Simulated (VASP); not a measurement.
# GaCl6 (a cell with a defect) in VASP: further runs, part 2 of 2

VASP 6.6.1. Earlier steps stand in the parts before.

### Step 3. Single point, PBE

File INCAR:

```
SYSTEM = GaCl6
PREC = Accurate
ENCUT = 520
EDIFF = 1E-7
ISMEAR = -1
SIGMA = 0.1
LREAL = .FALSE.
LASPH = .TRUE.
NELM = 80
ALGO = Fast
ISIF = 2
LWAVE = .FALSE.
LCHARG = .FALSE.
GGA = PE
NBANDS = 36
```

File KPOINTS:

```
regular mesh
0
G
  3 3 3
  0 0 0
```

File POSCAR:

```
GaCl6
1.0
    0.0000000000      6.7984900000      0.0000000000
    5.9247520000     -3.3992450000      0.0000000000
   -1.8456880000      3.3992450000     -5.6787080000
Cl Ga
6 1
Direct
    0.6962061173      0.1745940252      0.1367025739
    0.4202542019      0.2736270439     -0.1299746351
    0.2041633213     -0.1144868522      0.5546201706
    0.5107100687      0.7280415289      0.6513405866
    0.0354997817      0.6171964924      0.3262513234
    1.0243471073      0.2530832731      0.5605046077
    0.6698284059      0.1146555877      0.8051186995
```

Potentials or basis: VASP PAW PBE potentials, release 64 (Cl, Ga_d).

The run is started by

```bash
cat potpaw_PBE.64/Cl/POTCAR potpaw_PBE.64/Ga_d/POTCAR > POTCAR
mpirun -np 1 vasp_std > vasp.out
```

OUTCAR:

```text
SYSTEM = GaCl6
   PREC = Accurate
   ENCUT = 520
   EDIFF = 1E-7
   ISMEAR = -1
   LREAL = .FALSE.
   LASPH = .TRUE.
   NELM = 80
   ISIF = 2
   GGA = PE

 ion  position               nearest neighbor table
   1  0.696  0.175  0.137-   7 2.20
   2  0.420  0.274  0.870-   7 2.21
   3  0.204  0.886  0.555-   5 2.02
   4  0.511  0.728  0.651-   7 2.21
   5  0.035  0.617  0.326-   3 2.02
   6  0.024  0.253  0.561-   7 2.19
   7  0.670  0.115  0.805-   6 2.19   1 2.20   4 2.21   2 2.21

  LATTYP: Found a base centered monoclinic cell.
 ALAT       =    11.8495040000
 B/A-ratio  =     0.5737362509
 C/A-ratio  =     0.5900573792
 COS(beta)  =    -0.5833995658

  Lattice vectors:

 A1 = (  -5.9247520000,  -3.3992450000,   0.0000000000)
 A2 = (  -5.9247520000,   3.3992450000,   0.0000000000)
 A3 = (   4.0790640000,   0.0000000000,  -5.6787080000)

Analysis of symmetry for initial positions (statically):
=====================================================================
 Subroutine PRICEL returns:
 Original cell was already a primitive cell.

 Routine SETGRP: Setting up the symmetry group for a
 base centered monoclinic supercell.

 Subroutine GETGRP returns: Found  1 space group operations
 (whereof  1 operations were pure point group operations)
 out of a pool of  4 trial point group operations.

The static configuration has the point symmetry C_1 .

Analysis of symmetry for dynamics (positions and initial velocities):
=====================================================================
 Subroutine PRICEL returns:
 Original cell was already a primitive cell.

 Routine SETGRP: Setting up the symmetry group for a
 base centered monoclinic supercell.

 Subroutine GETGRP returns: Found  1 space group operations
 (whereof  1 operations were pure point group operations)
 out of a pool of  4 trial point group operations.

The dynamic configuration has the point symmetry C_1 .

 Subroutine INISYM returns: Found  1 space group operations
 (whereof  1 operations are pure point group operations),
 and found     1 'primitive' translations

----------------------------------------------------------------------------------------

                                     Primitive cell

  volume of cell :     228.7348

  direct lattice vectors                    reciprocal lattice vectors
     0.000000000  6.798490000  0.000000000     0.084391718  0.147091486  0.060619285
     5.924752000 -3.399245000  0.000000000     0.168783436  0.000000000 -0.054857824
    -1.845688000  3.399245000 -5.678708000     0.000000000  0.000000000 -0.176096394

  length of vectors
     6.798490000  6.830633414  6.870891886     0.180090436  0.177474587  0.176096394

  position of ions in fractional coordinates (direct lattice)
     0.696206117  0.174594025  0.136702574
     0.420254202  0.273627044  0.870025365
     0.204163321  0.885513148  0.554620171
     0.510710069  0.728041529  0.651340587
     0.035499782  0.617196492  0.326251323
     0.024347107  0.253083273  0.560504608
     0.669828406  0.114655588  0.805118699

[... 42 lines left out ...]
  0.333333  0.333333 -0.000000      2.000000
  0.333333  0.333333  0.333333      2.000000
 -0.333333  0.333333 -0.000000      2.000000
 -0.333333  0.000000 -0.333333      2.000000
  0.000000  0.000000  0.333333      2.000000
 -0.333333  0.000000  0.333333      2.000000
 -0.333333  0.333333  0.333333      2.000000
  0.000000  0.333333  0.333333      2.000000
  0.000000 -0.333333  0.333333      2.000000
 -0.333333 -0.333333  0.333333      2.000000
   k-points           NKPTS =     14   k-points in BZ     NKDIM =     14   number of bands    NBANDS=     36
   number of dos      NEDOS =    301   number of ions     NIONS =      7
   total plane-waves  NPLWV = 157464
   dimension x,y,z NGX =    54 NGY =   54 NGZ =   54
   dimension x,y,z NGXF=   108 NGYF=  108 NGZF=  108
   ions per type =               6   1
   NGX,Y,Z   is equivalent  to a cutoff of  13.20, 13.14, 13.07 a.u.
   NGXF,Y,Z  is equivalent  to a cutoff of  26.41, 26.29, 26.13 a.u.
 SYSTEM =  GaCl6
   PREC   = accura    normal or accurate (medium, high low for compatibility)
   ISTART =      0    job   : 0-new  1-cont  2-samecut
   ICHARG =      2    charge: 1-file 2-atom 10-const
   ISPIN  =      1    spin polarized calculation?
   LNONCOLLINEAR =      F non collinear calculations
   LSORBIT =      F    spin-orbit coupling
   LASPH  =      T    aspherical Exc in radial PAW
   ENCUT  =  520.0 eV  38.22 Ry    6.18 a.u.  12.64 12.70 12.78*2*pi/ulx,y,z
   NELM   =     80;   NELMIN=  2; NELMDL= -5     # of ELM steps
   EDIFF  = 0.1E-06   stopping-criterion for ELM
   LREAL  =      F    real-space projection
   EDIFFG = 0.1E-05   stopping-criterion for IOM
   NSW    =      0    number of steps for IOM
   IBRION =     -1    ionic relax: 0-MD 1-quasi-New 2-CG
   NFREE  =      0    steps in history (QN), initial steepest desc. (CG)
   ISIF   =      2    stress and relaxation
   ISYM   =      2    0-nonsym 1-usesym 2-fastsym
   POTIM  = 0.5000    time-step for ionic-motion
   TEBEG  =    0.0;   TEEND  =   0.0 temperature during run
   PSTRESS=    0.0 pullay stress
   NELECT =      55.0000    total number of electrons
   NUPDOWN=      -1.0000    fix difference up-down
   EMIN   =  10.00;   EMAX   =-10.00  energy-range for DOS
   EFERMI =   0.00;   METHOD = LEGACY
   ISMEAR =    -1;   SIGMA  =   0.10  broadening in eV -4-tet -1-fermi 0-gaus
   EFERMI_NEDOS =   21; number of points for ismear=-14 and -15
   IALGO  =     68    algorithm
   IMIX   =      4    mixing-type and parameters
     AMIX     =   0.40;   BMIX     =  1.00
     AMIX_MAG =   1.60;   BMIX_MAG =  1.00
  volume/ion in A,a.u.               =      32.68       220.51
  Fermi-wavevector in a.u.,A,eV,Ry     =   1.018009  1.923758 14.100297  1.036343
  Thomas-Fermi vector in A             =   2.151442
   LORBIT       =      0    0 simple, 1 ext, 2 COOP (PROOUT), +10 PAW based schemes
   GGA     = PE    functional components
   LHFCALC =     F    Hartree Fock is set to
   AEXX    =    0.0000 exact exchange contribution
   IVDW    =     0    specifies the selected vdW correction
   LEPSILON=     F    determine dielectric tensor
   LRPA    =     F    only Hartree local field effects (RPA)
 non-spin polarized calculation
 RMM-DIIS sequential band-by-band and
  energy-cutoff  :      520.00
  volume of cell :      228.73
 maximum number of plane-waves:      6175
 NGX is ok and might be reduce to    50
   NGX = 25   NGY = 25   NGZ = 25

 number of electron      54.9999999 magnetization

 Free energy of the ion-electron system (eV)
  ---------------------------------------------------
  ext. energy  EPLUGINS =         0.00000000
  ---------------------------------------------------
  free energy    TOTEN  =       -17.75859608 eV

  energy without entropy =      -17.55991042  energy(sigma->0) =      -17.65925325

 E-fermi :  -1.6764     XC(G=0):  -7.1262

 val. band max:       -1.6825897468   @ k =   0.3333   0.3333  -0.0000
 cond. band min:      -1.6746724875   @ k =  -0.3333  -0.3333   0.3333
 fundamental gap:      0.0079172593
 Fermi energy:        -1.6764023435

 k-point     1 :       0.0000    0.0000    0.0000
  band No.  band energies     occupation
      1     -18.3566      2.00000
      2     -15.6345      2.00000
      3     -15.6071      2.00000
      4     -15.5884      2.00000
      5     -15.4917      2.00000
      6     -14.8412      2.00000
[... 535 lines left out ...]
     35       7.3133      0.00000
     36       7.7911      0.00000

------------------------ aborting loop because EDIFF is reached ----------------------------------------

  FORCE on cell =-STRESS in cart. coord.  units (eV):
  Direction    XX          YY          ZZ          XY          YZ          ZX
  --------------------------------------------------------------------------------------
  -------------------------------------------------------------------------------------
  Total        1.4086172      1.1299580      0.6436596      0.1055156      0.1256489     -0.1320475
  in kB        9.8666878      7.9148140      4.5085265      0.7390860      0.8801100     -0.9249293
  external PRESSURE =       7.4300094 kB  Pullay stress =       0.0000000 kB

 VOLUME and BASIS-vectors are now :
 -----------------------------------------------------------------------------
  energy-cutoff  :      520.00
  volume of cell :      228.73
      direct lattice vectors                 reciprocal lattice vectors
     0.000000000  6.798490000  0.000000000     0.084391718  0.147091486  0.060619285
     5.924752000 -3.399245000  0.000000000     0.168783436  0.000000000 -0.054857824
    -1.845688000  3.399245000 -5.678708000     0.000000000  0.000000000 -0.176096394

 POSITION                                       TOTAL-FORCE (eV/Angst)
 -----------------------------------------------------------------------------------
      0.78212      4.60435     -0.77629         0.015729      0.012125      0.053156
      0.01538      4.88440     -4.94062         0.082469      0.020128     -0.027388
      4.22279      0.26322     -3.14953        -0.035872     -0.088720      0.107755
      3.11129      3.21133     -3.69877         0.007279     -0.008025      0.036563
      3.05458     -0.74765     -1.85269        -0.005063      0.082213     -0.128385
      0.46494      1.21052     -3.18294        -0.024727     -0.008253      0.054939
     -0.80669      6.90087     -4.57203        -0.039816     -0.009468     -0.096638
 -----------------------------------------------------------------------------------
    total drift:                                0.000143     -0.000064     -0.000386

  FREE ENERGIE OF THE ION-ELECTRON SYSTEM (eV)
  ---------------------------------------------------
  free  energy   TOTEN  =       -17.7585960844 eV

  energy  without entropy=      -17.5599104173  energy(sigma->0) =      -17.65925325
```

Run time: 5 min. Hardware: 1 thread of AMD EPYC 7R43 (Zen 3), shared host; peak memory 0.35 GiB.

What came out:

```
Free energy            : -17.7586 eV
Pressure               : 0.7 GPa
Largest force          : 0.153 eV/Å
Band gap on the k mesh : none (metal or under the smearing width)
```

Forces on the atoms (eV/Å):
```
Cl   0.016  0.012  0.053
Cl   0.082  0.020 -0.027
Cl  -0.036 -0.089  0.108
Cl   0.007 -0.008  0.037
Cl  -0.005  0.082 -0.128
Cl  -0.025 -0.008  0.055
Ga  -0.040 -0.009 -0.097
```

Stress tensor (GPa, compression positive):
```
 0.99  0.07 -0.09
 0.07  0.79  0.09
-0.09  0.09  0.45
```

Caveat: the k mesh is coarse (spacing up to 0.38 Å⁻¹), so the values aren't converged; an odd number of electrons without spin polarisation forces a metal; a magnetic or distorted state may lie lower.

### Step 4. Single point, PBE

File INCAR:

```
PREC = Accurate
ENCUT = 520
EDIFF = 1E-6
ISMEAR = -1
SIGMA = 0.1
LREAL = False
LASPH = True
NELM = 80
ALGO = Fast
ISIF = 2
LWAVE = False
LCHARG = False
GGA = PE
NBANDS = 36
```

File KPOINTS:

```
regular mesh
0
Gamma
  3 3 3
```

File POSCAR:

```
GaCl6
1.0
    0.0000000000      6.7984900000      0.0000000000
    5.9247520000     -3.3992450000      0.0000000000
   -1.8456880000      3.3992450000     -5.6787080000
Cl Ga
6 1
Direct
    0.9460684675      0.2409348027     -0.0479219921
    0.4757195083      0.4289054275      0.0513409036
    0.3093338110     -0.0288763586      0.2966789277
    0.5286274077      0.7154609712      0.6301681650
   -0.0851689127      0.4015124639      0.4837669061
    0.7323852664      0.0503364945      0.5217464959
    0.5732110536      0.1960384522      1.0835218152
```

The run is started by

```bash
cat potpaw_PBE.64/Cl/POTCAR potpaw_PBE.64/Ga_d/POTCAR > POTCAR
mpirun -np 1 vasp_std > vasp.out
```

It took 4.8 min on 1 thread of AMD EPYC 7R43 (Zen 3), shared host; peak memory 0.36 GiB.

The run converged. Its results:

```
Free energy            : -17.0441 eV
Pressure               : 0.7 GPa
Largest force          : 0.083 eV/Å
Band gap on the k mesh : none (metal or under the smearing width)
```

Forces on the atoms (eV/Å):
```
Cl  -0.008 -0.018  0.019
Cl  -0.039  0.051 -0.007
Cl   0.062  0.009  0.054
Cl   0.014 -0.002 -0.015
Cl   0.047  0.000  0.003
Cl  -0.052 -0.007 -0.012
Ga  -0.026 -0.033 -0.041
```

Stress tensor (GPa, compression positive):
```
 0.06  0.07  0.19
 0.07  0.84 -0.34
 0.19 -0.34  1.30
```

Levels at points of the mesh, in eV from the Fermi level:
```
           k point  band 24  band 25  band 26  band 27  band 28  band 29  band 30  band 31  band 32  band 33
(0.00, 0.00, 0.00)    -0.81    -0.75    -0.64    -0.14     0.07     3.10     3.68     5.49     7.02     8.15
```

Caveat: the k mesh is coarse (spacing up to 0.38 Å⁻¹), so the values aren't converged; an odd number of electrons without spin polarisation forces a metal; a magnetic or distorted state may lie lower.

### Step 5. Single point, PBE

File INCAR:

```
SYSTEM = GaCl6
  PREC = Accurate
  ENCUT = 520
  EDIFF = 1E-6
  ISMEAR = -1
  SIGMA = 0.1
  LREAL = .False.
  LASPH = .True.
  NELM = 80
  ALGO = Normal
  ISIF = 2
  LWAVE = .False.
  LCHARG = .True.
  GGA = PE
  LELF = .True.
  LVHAR = .True.
  NBANDS = 36
```

File KPOINTS:

```
regular mesh
0
Gamma
  3 3 3
  0 0 0
```

File POSCAR:

```
GaCl6
1.0
    0.0000000000      6.7984900000      0.0000000000
    5.9247520000     -3.3992450000      0.0000000000
   -1.8456880000      3.3992450000     -5.6787080000
Cl Ga
6 1
Direct
    0.7695950756      0.0240271301      0.0172590315
    0.2873535726      0.1284024019      0.0487690158
    0.3701587301      0.2705721891      0.5722278730
    0.7927365100      0.8397403275      0.4919830356
    0.1653189169      0.6492753501      0.2470257319
    0.6211156094      0.0396218644      0.5400429112
    0.3930652963      0.0102736976      1.2167311649
```

The run is started by

```bash
cat potpaw_PBE.64/Cl/POTCAR potpaw_PBE.64/Ga_d/POTCAR > POTCAR
mpirun -np 1 vasp_std > vasp.out
```

Run time: 3.3 min. Hardware: 1 thread of AMD EPYC 7R43 (Zen 3), shared host; peak memory 0.37 GiB.

It converged, with:

| Quantity | Value |
| --- | --- |
| Free energy | -17.6253 eV |
| Pressure | 1.2 GPa |
| Largest force | 0.199 eV/Å |
| Band gap on the k mesh | none (metal or under the smearing width) |

Forces on the atoms (eV/Å):
```
Cl  -0.066 -0.014 -0.013
Cl  -0.067 -0.005  0.015
Cl   0.061  0.009 -0.079
Cl   0.154 -0.126 -0.001
Cl   0.059  0.004  0.072
Cl  -0.110  0.140  0.022
Ga  -0.031 -0.009 -0.015
```

Stress tensor (GPa, compression positive):
```
 0.43 -0.05  0.15
-0.05  1.84 -0.22
 0.15 -0.22  1.38
```

Levels at points of the mesh, in eV from the Fermi level:
| k point | band 23 | band 24 | band 25 | band 26 | band 27 | band 28 | band 29 | band 30 | band 31 | band 32 |
| --- | --- | --- | --- | --- | --- | --- | --- | --- | --- | --- |
| (0.00, 0.00, 0.00) | -0.83 | -0.73 | -0.58 | -0.43 | -0.33 | -0.25 | 2.83 | 4.25 | 6.71 | 7.26 |

Caveat: the k mesh is coarse (spacing up to 0.38 Å⁻¹), so the values aren't converged; an odd number of electrons without spin polarisation forces a metal; a magnetic or distorted state may lie lower.

### Step 6. Single point, PBE

File INCAR:

```
SYSTEM = GaCl6
PREC = Accurate
ENCUT = 520
EDIFF = 1E-6
ISMEAR = -1
SIGMA = 0.1
LREAL = .FALSE.
LASPH = .TRUE.
NELM = 80
ALGO = Normal
ISIF = 2
LWAVE = .FALSE.
LCHARG = .TRUE.
GGA = PE
LELF = .TRUE.
LVHAR = .TRUE.
NBANDS = 36
```

File KPOINTS:

```
Automatic mesh
0
G
  3 3 3
  0 0 0
```

File POSCAR:

```
GaCl6
1.0
    0.0000000000      6.7984900000      0.0000000000
    5.9247520000     -3.3992450000      0.0000000000
   -1.8456880000      3.3992450000     -5.6787080000
Cl Ga
6 1
Direct
    0.6518696315     -0.1730554843      0.1264895113
    0.3340969026     -0.2279875430     -0.1997334605
    0.3809515693      0.2537956537      0.3304628447
    0.8533753289      1.1113214200      0.6390710704
   -0.0075830184      0.6746138079      0.3684693772
    0.7680808811      0.4095643742      0.8278074872
    0.3377198427     -0.1287383371      1.1562096519
```

Potentials or basis: VASP PAW PBE potentials, release 64 (Cl, Ga_d).

The run is started by

```bash
cat potpaw_PBE.64/Cl/POTCAR potpaw_PBE.64/Ga_d/POTCAR > POTCAR
mpirun -np 1 vasp_std > vasp.out
```

Run time: 3.4 min. Hardware: 1 thread of AMD EPYC 7R43 (Zen 3), shared host; peak memory 0.37 GiB.

The run converged. Its results:

```yaml
Free_energy: -17.8187 eV
Pressure: 0.3 GPa
Largest_force: 0.174 eV/Å
Band_gap_on_the_k_mesh: none (metal or under the smearing width)
```

Forces on the atoms (eV/Å):
```
Cl   0.009 -0.022 -0.010
Cl   0.002  0.001 -0.005
Cl  -0.017  0.004  0.009
Cl   0.118 -0.081 -0.093
Cl   0.023  0.015  0.015
Cl  -0.123  0.081  0.093
Ga  -0.011  0.003 -0.009
```

Stress tensor (GPa, compression positive):
```
 0.47  0.32  0.12
 0.32  0.10 -0.19
 0.12 -0.19  0.43
```

Levels at points of the mesh, in eV from the Fermi level:
```
           k point  band 26  band 27  band 28  band 29  band 30  band 31
(0.00, 0.00, 0.00)    -0.51    -0.32    -0.23     2.76     4.45     6.79
```

Caveat: the k mesh is coarse (spacing up to 0.38 Å⁻¹), so the values aren't converged; an odd number of electrons without spin polarisation forces a metal; a magnetic or distorted state may lie lower.
